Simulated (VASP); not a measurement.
# SmCu (Pm-3m) in VASP: notebook, part 8 of 19

VASP 6.6.1. The steps go on from the part before.

## (84) Equation of state, PBE, collinear spin, ferromagnetic start, 21.18 Å³/atom

File INCAR:

```
SYSTEM = SmCu
ADDGRID  = .False.      
ALGO     = Normal         ! electronic algorithm
EDIFF    = 1E-6           ! SCF threshold, eV
ENCUT    = 340            ! plane-wave cutoff, eV
GGA      = PE             ! functional
ISIF     = 2              ! what is computed and relaxed
ISMEAR   = 1              ! smearing method
ISPIN    = 2              ! spin polarisation
LASPH    = .True.         ! aspherical terms in the spheres
LCHARG   = .False.        ! write CHGCAR
LMAXMIX  = 6              ! l up to which the mixer works
LORBIT   = 11             ! projections on sites
LREAL    = .False.        ! projectors in reciprocal space
LWAVE    = .False.        ! write WAVECAR
MAGMOM   = 5 0.6          ! initial moments
NELM     = 100            ! most SCF steps
PREC     = Accurate       ! precision mode
SIGMA    = 0.15           ! smearing width, eV
```

File KPOINTS:

```
k-points
0
Gamma
  9 9 9
  0 0 0
```

File POSCAR:

```
SmCu
1.0
    3.4860015387      0.0000000000      0.0000000000
    0.0000000000      3.4860015387      0.0000000000
    0.0000000000      0.0000000000      3.4860015387
Sm Cu
1 1
Direct
    0.5000000000      0.5000000000      0.5000000000
    0.0000000000      0.0000000000      0.0000000000
```

Potentials or basis: VASP PAW PBE potentials, release 64 (Sm_3, Cu_pv), 4f in core.

On the command line:

```
$ cat potpaw_PBE.64/Sm_3/POTCAR potpaw_PBE.64/Cu_pv/POTCAR > POTCAR
$ mpirun -np 1 vasp_std > vasp.out
```

Wall time 68 s (1 thread of AMD EPYC 7R43 (Zen 3), shared host); peak memory 0.13 GiB.

The run converged, but a check on its numbers failed (symmetry, net force, bounds or a known fault of this set-up), so they aren't taken as properties of the crystal.

Caveat: the cutoff lies under the usual one of these potentials, so the numbers hold a large basis-set error; the magnetic or orbital state may not be the lowest; spin-orbit coupling is left out, which moves the levels of the heavy elements; the 4f electrons are frozen in the core as for a trivalent ion, so they carry no moment and show no levels.

## (85) Equation of state, PBE, collinear spin, ferromagnetic start, 22.49 Å³/atom

INCAR is that of step 84.

KPOINTS is that of step 84.

File POSCAR:

```
SmCu
1.0
    3.5564447913      0.0000000000      0.0000000000
    0.0000000000      3.5564447913      0.0000000000
    0.0000000000      0.0000000000      3.5564447913
Sm Cu
1 1
Direct
    0.5000000000      0.5000000000      0.5000000000
    0.0000000000      0.0000000000      0.0000000000
```

On the command line:

```
$ cat potpaw_PBE.64/Sm_3/POTCAR potpaw_PBE.64/Cu_pv/POTCAR > POTCAR
$ mpirun -np 1 vasp_std > vasp.out
```

It took 70 s on 1 thread of AMD EPYC 7R43 (Zen 3), shared host; peak memory 0.12 GiB.

The run converged, but a check on its numbers failed (symmetry, net force, bounds or a known fault of this set-up), so they aren't taken as properties of the crystal.

Caveat: the cutoff lies under the usual one of these potentials, so the numbers hold a large basis-set error; the magnetic or orbital state may not be the lowest; spin-orbit coupling is left out, which moves the levels of the heavy elements; the 4f electrons are frozen in the core as for a trivalent ion, so they carry no moment and show no levels.

## (86) Equation of state, PBE, collinear spin, ferromagnetic start, 21.18 Å³/atom

Changes to INCAR since step 85:

```diff
@@ -4,3 +4,3 @@
 EDIFF    = 1E-6           ! SCF threshold, eV
-ENCUT    = 340            ! plane-wave cutoff, eV
+ENCUT    = 400            ! plane-wave cutoff, eV
 GGA      = PE             ! functional
```

KPOINTS is that of step 85.

File POSCAR:

```
SmCu
1.0
    3.4860015387      0.0000000000      0.0000000000
    0.0000000000      3.4860015387      0.0000000000
    0.0000000000      0.0000000000      3.4860015387
Sm Cu
1 1
Direct
    0.5000000000      0.5000000000      0.5000000000
    0.0000000000      0.0000000000      0.0000000000
```

On the command line:

```
$ cat potpaw_PBE.64/Sm_3/POTCAR potpaw_PBE.64/Cu_pv/POTCAR > POTCAR
$ mpirun -np 1 vasp_std > vasp.out
```

Wall time 77 s (1 thread of AMD EPYC 7R43 (Zen 3), shared host); peak memory 0.13 GiB.

These settings aren't checked as converged: the numbers below hold their error.

What came out:

| Property | Result |
| --- | --- |
| Free energy | -8.7582 eV |
| Band gap on the k mesh | none (metal or under the smearing width) |
| Net moment | 0.00 μB per cell |
| Valence electrons inside the program's atomic spheres | Sm 9.10; Cu 15.34 |

Caveat: the cutoff is under 1.25 times the usual one of these potentials, so pressure, stress and relaxed cells hold a basis-set (Pulay) error; the magnetic or orbital state may not be the lowest; spin-orbit coupling is left out, which moves the levels of the heavy elements; the 4f electrons are frozen in the core as for a trivalent ion, so they carry no moment and show no levels.

## (87) Equation of state, PBE, collinear spin, ferromagnetic start, 22.49 Å³/atom

INCAR is that of step 86.

KPOINTS is that of step 86.

File POSCAR:

```
SmCu
1.0
    3.5564447913      0.0000000000      0.0000000000
    0.0000000000      3.5564447913      0.0000000000
    0.0000000000      0.0000000000      3.5564447913
Sm Cu
1 1
Direct
    0.5000000000      0.5000000000      0.5000000000
    0.0000000000      0.0000000000      0.0000000000
```

Potentials or basis: VASP PAW PBE potentials, release 64 (Sm_3, Cu_pv), 4f in core.

On the command line:

```
$ cat potpaw_PBE.64/Sm_3/POTCAR potpaw_PBE.64/Cu_pv/POTCAR > POTCAR
$ mpirun -np 1 vasp_std > vasp.out
```

Run time: 74 s. Hardware: 1 thread of AMD EPYC 7R43 (Zen 3), shared host; peak memory 0.14 GiB.

The run converged, but some of its settings lie outside the range that counts as converged, so its numbers aren't taken as properties of the crystal.

What came out:

```
Free energy                                           : -8.7829 eV
Band gap on the k mesh                                : none (metal or under the smearing width)
Net moment                                            : 0.00 μB per cell
Valence electrons inside the program's atomic spheres : Sm 9.03; Cu 15.32
```

Caveat: the cutoff is under 1.25 times the usual one of these potentials, so pressure, stress and relaxed cells hold a basis-set (Pulay) error; the magnetic or orbital state may not be the lowest; spin-orbit coupling is left out, which moves the levels of the heavy elements; the 4f electrons are frozen in the core as for a trivalent ion, so they carry no moment and show no levels.

## (88) Equation of state, PBE, collinear spin, ferromagnetic start, 21.18 Å³/atom

Changes to INCAR since step 87:

```diff
@@ -4,3 +4,3 @@
 EDIFF    = 1E-6           ! SCF threshold, eV
-ENCUT    = 400            ! plane-wave cutoff, eV
+ENCUT    = 460            ! plane-wave cutoff, eV
 GGA      = PE             ! functional
```

KPOINTS is that of step 87.

File POSCAR:

```
SmCu
1.0
    3.4860015387      0.0000000000      0.0000000000
    0.0000000000      3.4860015387      0.0000000000
    0.0000000000      0.0000000000      3.4860015387
Sm Cu
1 1
Direct
    0.5000000000      0.5000000000      0.5000000000
    0.0000000000      0.0000000000      0.0000000000
```

On the command line:

```
$ cat potpaw_PBE.64/Sm_3/POTCAR potpaw_PBE.64/Cu_pv/POTCAR > POTCAR
$ mpirun -np 1 vasp_std > vasp.out
```

It took 78 s on 1 thread of AMD EPYC 7R43 (Zen 3), shared host; peak memory 0.14 GiB.

These settings aren't checked as converged: the numbers below hold their error.

What came out:

```yaml
Free_energy: -8.7581 eV
Pressure: 3.6 GPa
Band_gap_on_the_k_mesh: none (metal or under the smearing width)
Net_moment: 0.00 μB per cell
Valence_electrons_inside_the_program's_atomic_spheres: Sm 9.10; Cu 15.34
```

Caveat: the cutoff is under 1.25 times the usual one of these potentials, so pressure, stress and relaxed cells hold a basis-set (Pulay) error; the magnetic or orbital state may not be the lowest; spin-orbit coupling is left out, which moves the levels of the heavy elements; the 4f electrons are frozen in the core as for a trivalent ion, so they carry no moment and show no levels.

## (89) Equation of state, PBE, collinear spin, ferromagnetic start, 22.49 Å³/atom

INCAR is that of step 88.

KPOINTS is that of step 88.

File POSCAR:

```
SmCu
1.0
    3.5564447913      0.0000000000      0.0000000000
    0.0000000000      3.5564447913      0.0000000000
    0.0000000000      0.0000000000      3.5564447913
Sm Cu
1 1
Direct
    0.5000000000      0.5000000000      0.5000000000
    0.0000000000      0.0000000000      0.0000000000
```

On the command line:

```
$ cat potpaw_PBE.64/Sm_3/POTCAR potpaw_PBE.64/Cu_pv/POTCAR > POTCAR
$ mpirun -np 1 vasp_std > vasp.out
```

It took 1.9 min on 1 thread of AMD EPYC 7R43 (Zen 3), shared host; peak memory 0.16 GiB.

The run converged, but some of its settings lie outside the range that counts as converged, so its numbers aren't taken as properties of the crystal.

Results:

```yaml
Free_energy: -8.7824 eV
Pressure: -0.6 GPa
Band_gap_on_the_k_mesh: none (metal or under the smearing width)
Net_moment: 0.00 μB per cell
Valence_electrons_inside_the_program's_atomic_spheres: Sm 9.03; Cu 15.32
```

Caveat: the cutoff is under 1.25 times the usual one of these potentials, so pressure, stress and relaxed cells hold a basis-set (Pulay) error; the magnetic or orbital state may not be the lowest; spin-orbit coupling is left out, which moves the levels of the heavy elements; the 4f electrons are frozen in the core as for a trivalent ion, so they carry no moment and show no levels.

## (90) Equation of state, PBE, collinear spin, ferromagnetic start, 21.18 Å³/atom

Changes to INCAR since step 89:

```diff
@@ -18,2 +18,2 @@
 PREC     = Accurate       ! precision mode
-SIGMA    = 0.15           ! smearing width, eV
+SIGMA    = 0.4            ! smearing width, eV
```

KPOINTS is that of step 89.

File POSCAR:

```
SmCu
1.0
    3.4860015387      0.0000000000      0.0000000000
    0.0000000000      3.4860015387      0.0000000000
    0.0000000000      0.0000000000      3.4860015387
Sm Cu
1 1
Direct
    0.5000000000      0.5000000000      0.5000000000
    0.0000000000      0.0000000000      0.0000000000
```

Potentials or basis: VASP PAW PBE potentials, release 64 (Sm_3, Cu_pv), 4f in core.

On the command line:

```
$ cat potpaw_PBE.64/Sm_3/POTCAR potpaw_PBE.64/Cu_pv/POTCAR > POTCAR
$ mpirun -np 1 vasp_std > vasp.out
```

Wall time 87 s (1 thread of AMD EPYC 7R43 (Zen 3), shared host); peak memory 0.14 GiB.

These settings aren't checked as converged: the numbers below hold their error.

Results:

```yaml
Free_energy: -8.7483 eV
Pressure: 3.6 GPa
Band_gap_on_the_k_mesh: none (metal or under the smearing width)
Net_moment: 0.00 μB per cell
Valence_electrons_inside_the_program's_atomic_spheres: Sm 9.10; Cu 15.34
```

Caveat: the cutoff is under 1.25 times the usual one of these potentials, so pressure, stress and relaxed cells hold a basis-set (Pulay) error; the magnetic or orbital state may not be the lowest; spin-orbit coupling is left out, which moves the levels of the heavy elements; the 4f electrons are frozen in the core as for a trivalent ion, so they carry no moment and show no levels.

## (91) Equation of state, PBE, collinear spin, ferromagnetic start, 22.49 Å³/atom

INCAR is that of step 90.

KPOINTS is that of step 90.

File POSCAR:

```
SmCu
1.0
    3.5564447913      0.0000000000      0.0000000000
    0.0000000000      3.5564447913      0.0000000000
    0.0000000000      0.0000000000      3.5564447913
Sm Cu
1 1
Direct
    0.5000000000      0.5000000000      0.5000000000
    0.0000000000      0.0000000000      0.0000000000
```

On the command line:

```
$ cat potpaw_PBE.64/Sm_3/POTCAR potpaw_PBE.64/Cu_pv/POTCAR > POTCAR
$ mpirun -np 1 vasp_std > vasp.out
```

Run time: 2.2 min. Hardware: 1 thread of AMD EPYC 7R43 (Zen 3), shared host; peak memory 0.16 GiB.

These settings aren't checked as converged: the numbers below hold their error.

Results:

```
Free energy                                           : -8.7724 eV
Pressure                                              : -0.7 GPa
Band gap on the k mesh                                : none (metal or under the smearing width)
Net moment                                            : 0.00 μB per cell
Valence electrons inside the program's atomic spheres : Sm 9.03; Cu 15.32
```

Caveat: the cutoff is under 1.25 times the usual one of these potentials, so pressure, stress and relaxed cells hold a basis-set (Pulay) error; the magnetic or orbital state may not be the lowest; spin-orbit coupling is left out, which moves the levels of the heavy elements; the 4f electrons are frozen in the core as for a trivalent ion, so they carry no moment and show no levels.

## (92) Equation of state, PBE, collinear spin, ferromagnetic start, 21.18 Å³/atom

Changes to INCAR since step 91:

```diff
@@ -18,2 +18,2 @@
 PREC     = Accurate       ! precision mode
-SIGMA    = 0.4            ! smearing width, eV
+SIGMA    = 0.2            ! smearing width, eV
```

KPOINTS is that of step 91.

File POSCAR:

```
SmCu
1.0
    3.4860015387      0.0000000000      0.0000000000
    0.0000000000      3.4860015387      0.0000000000
    0.0000000000      0.0000000000      3.4860015387
Sm Cu
1 1
Direct
    0.5000000000      0.5000000000      0.5000000000
    0.0000000000      0.0000000000      0.0000000000
```

On the command line:

```
$ cat potpaw_PBE.64/Sm_3/POTCAR potpaw_PBE.64/Cu_pv/POTCAR > POTCAR
$ mpirun -np 1 vasp_std > vasp.out
```

Run time: 86 s. Hardware: 1 thread of AMD EPYC 7R43 (Zen 3), shared host; peak memory 0.14 GiB.

The run converged, but some of its settings lie outside the range that counts as converged, so its numbers aren't taken as properties of the crystal.

What came out:

```
Free energy                                           : -8.7576 eV
Pressure                                              : 3.6 GPa
Band gap on the k mesh                                : none (metal or under the smearing width)
Net moment                                            : 0.00 μB per cell
Valence electrons inside the program's atomic spheres : Sm 9.10; Cu 15.34
```

Caveat: the cutoff is under 1.25 times the usual one of these potentials, so pressure, stress and relaxed cells hold a basis-set (Pulay) error; the magnetic or orbital state may not be the lowest; spin-orbit coupling is left out, which moves the levels of the heavy elements; the 4f electrons are frozen in the core as for a trivalent ion, so they carry no moment and show no levels.

## (93) Equation of state, PBE, collinear spin, ferromagnetic start, 22.49 Å³/atom

INCAR is that of step 92.

KPOINTS is that of step 92.

File POSCAR:

```
SmCu
1.0
    3.5564447913      0.0000000000      0.0000000000
    0.0000000000      3.5564447913      0.0000000000
    0.0000000000      0.0000000000      3.5564447913
Sm Cu
1 1
Direct
    0.5000000000      0.5000000000      0.5000000000
    0.0000000000      0.0000000000      0.0000000000
```

Potentials or basis: VASP PAW PBE potentials, release 64 (Sm_3, Cu_pv), 4f in core.

On the command line:

```
$ cat potpaw_PBE.64/Sm_3/POTCAR potpaw_PBE.64/Cu_pv/POTCAR > POTCAR
$ mpirun -np 1 vasp_std > vasp.out
```

Wall time 2 min (1 thread of AMD EPYC 7R43 (Zen 3), shared host); peak memory 0.17 GiB.

These settings aren't checked as converged: the numbers below hold their error.

Results:

```yaml
Free_energy: -8.7817 eV
Pressure: -0.6 GPa
Band_gap_on_the_k_mesh: none (metal or under the smearing width)
Net_moment: 0.00 μB per cell
Valence_electrons_inside_the_program's_atomic_spheres: Sm 9.03; Cu 15.32
```

Caveat: the cutoff is under 1.25 times the usual one of these potentials, so pressure, stress and relaxed cells hold a basis-set (Pulay) error; the magnetic or orbital state may not be the lowest; spin-orbit coupling is left out, which moves the levels of the heavy elements; the 4f electrons are frozen in the core as for a trivalent ion, so they carry no moment and show no levels.

## (94) Equation of state, PBE, collinear spin, ferromagnetic start, 21.18 Å³/atom

Changes to INCAR since step 93:

```diff
@@ -18,2 +18,2 @@
 PREC     = Accurate       ! precision mode
-SIGMA    = 0.2            ! smearing width, eV
+SIGMA    = 0.1            ! smearing width, eV
```

KPOINTS is that of step 93.

File POSCAR:

```
SmCu
1.0
    3.4860015387      0.0000000000      0.0000000000
    0.0000000000      3.4860015387      0.0000000000
    0.0000000000      0.0000000000      3.4860015387
Sm Cu
1 1
Direct
    0.5000000000      0.5000000000      0.5000000000
    0.0000000000      0.0000000000      0.0000000000
```

On the command line:

```
$ cat potpaw_PBE.64/Sm_3/POTCAR potpaw_PBE.64/Cu_pv/POTCAR > POTCAR
$ mpirun -np 1 vasp_std > vasp.out
```

Wall time 78 s (1 thread of AMD EPYC 7R43 (Zen 3), shared host); peak memory 0.14 GiB.

These settings aren't checked as converged: the numbers below hold their error.

Results:

- Free energy: -8.7578 eV
- Pressure: 3.6 GPa
- Band gap on the k mesh: none (metal or under the smearing width)
- Net moment: 0.00 μB per cell
- Valence electrons inside the program's atomic spheres: Sm 9.10; Cu 15.34

Caveat: the cutoff is under 1.25 times the usual one of these potentials, so pressure, stress and relaxed cells hold a basis-set (Pulay) error; the magnetic or orbital state may not be the lowest; spin-orbit coupling is left out, which moves the levels of the heavy elements; the 4f electrons are frozen in the core as for a trivalent ion, so they carry no moment and show no levels.

## (95) Equation of state, PBE, collinear spin, ferromagnetic start, 22.49 Å³/atom

INCAR is that of step 94.

KPOINTS is that of step 94.

File POSCAR:

```
SmCu
1.0
    3.5564447913      0.0000000000      0.0000000000
    0.0000000000      3.5564447913      0.0000000000
    0.0000000000      0.0000000000      3.5564447913
Sm Cu
1 1
Direct
    0.5000000000      0.5000000000      0.5000000000
    0.0000000000      0.0000000000      0.0000000000
```

On the command line:

```
$ cat potpaw_PBE.64/Sm_3/POTCAR potpaw_PBE.64/Cu_pv/POTCAR > POTCAR
$ mpirun -np 1 vasp_std > vasp.out
```

It took 90 s on 1 thread of AMD EPYC 7R43 (Zen 3), shared host; peak memory 0.17 GiB.

These settings aren't checked as converged: the numbers below hold their error.

Results:

```
Free energy                                           : -8.7825 eV
Pressure                                              : -0.6 GPa
Band gap on the k mesh                                : none (metal or under the smearing width)
Net moment                                            : 0.00 μB per cell
Valence electrons inside the program's atomic spheres : Sm 9.03; Cu 15.32
```

Caveat: the cutoff is under 1.25 times the usual one of these potentials, so pressure, stress and relaxed cells hold a basis-set (Pulay) error; the magnetic or orbital state may not be the lowest; spin-orbit coupling is left out, which moves the levels of the heavy elements; the 4f electrons are frozen in the core as for a trivalent ion, so they carry no moment and show no levels.

## (96) Equation of state, PBE, collinear spin, ferromagnetic start, 21.18 Å³/atom

Changes to INCAR since step 95:

```diff
@@ -18,2 +18,2 @@
 PREC     = Accurate       ! precision mode
-SIGMA    = 0.1            ! smearing width, eV
+SIGMA    = 0.05           ! smearing width, eV
```

KPOINTS is that of step 95.

File POSCAR:

```
SmCu
1.0
    3.4860015387      0.0000000000      0.0000000000
    0.0000000000      3.4860015387      0.0000000000
    0.0000000000      0.0000000000      3.4860015387
Sm Cu
1 1
Direct
    0.5000000000      0.5000000000      0.5000000000
    0.0000000000      0.0000000000      0.0000000000
```

Potentials or basis: VASP PAW PBE potentials, release 64 (Sm_3, Cu_pv), 4f in core.

On the command line:

```
$ cat potpaw_PBE.64/Sm_3/POTCAR potpaw_PBE.64/Cu_pv/POTCAR > POTCAR
$ mpirun -np 1 vasp_std > vasp.out
```

Run time: 58 s. Hardware: 1 thread of AMD EPYC 7R43 (Zen 3), shared host; peak memory 0.14 GiB.

The run converged, but some of its settings lie outside the range that counts as converged, so its numbers aren't taken as properties of the crystal.

Results:

* Free energy: -8.7570 eV
* Pressure: 3.6 GPa
* Band gap on the k mesh: none (metal or under the smearing width)
* Net moment: 0.00 μB per cell
* Valence electrons inside the program's atomic spheres: Sm 9.10; Cu 15.34

Caveat: the cutoff is under 1.25 times the usual one of these potentials, so pressure, stress and relaxed cells hold a basis-set (Pulay) error; the magnetic or orbital state may not be the lowest; spin-orbit coupling is left out, which moves the levels of the heavy elements; the 4f electrons are frozen in the core as for a trivalent ion, so they carry no moment and show no levels.

## (97) Equation of state, PBE, collinear spin, ferromagnetic start, 22.49 Å³/atom

INCAR is that of step 96.

KPOINTS is that of step 96.

File POSCAR:

```
SmCu
1.0
    3.5564447913      0.0000000000      0.0000000000
    0.0000000000      3.5564447913      0.0000000000
    0.0000000000      0.0000000000      3.5564447913
Sm Cu
1 1
Direct
    0.5000000000      0.5000000000      0.5000000000
    0.0000000000      0.0000000000      0.0000000000
```

On the command line:

```
$ cat potpaw_PBE.64/Sm_3/POTCAR potpaw_PBE.64/Cu_pv/POTCAR > POTCAR
$ mpirun -np 1 vasp_std > vasp.out
```

Run time: 96 s. Hardware: 1 thread of AMD EPYC 7R43 (Zen 3), shared host; peak memory 0.16 GiB.

The run converged, but some of its settings lie outside the range that counts as converged, so its numbers aren't taken as properties of the crystal.

What came out:

- Free energy: -8.7823 eV
- Pressure: -0.6 GPa
- Band gap on the k mesh: none (metal or under the smearing width)
- Net moment: 0.00 μB per cell
- Valence electrons inside the program's atomic spheres: Sm 9.03; Cu 15.32

Caveat: the cutoff is under 1.25 times the usual one of these potentials, so pressure, stress and relaxed cells hold a basis-set (Pulay) error; the magnetic or orbital state may not be the lowest; spin-orbit coupling is left out, which moves the levels of the heavy elements; the 4f electrons are frozen in the core as for a trivalent ion, so they carry no moment and show no levels.

(Continued in part 9 of 19.)
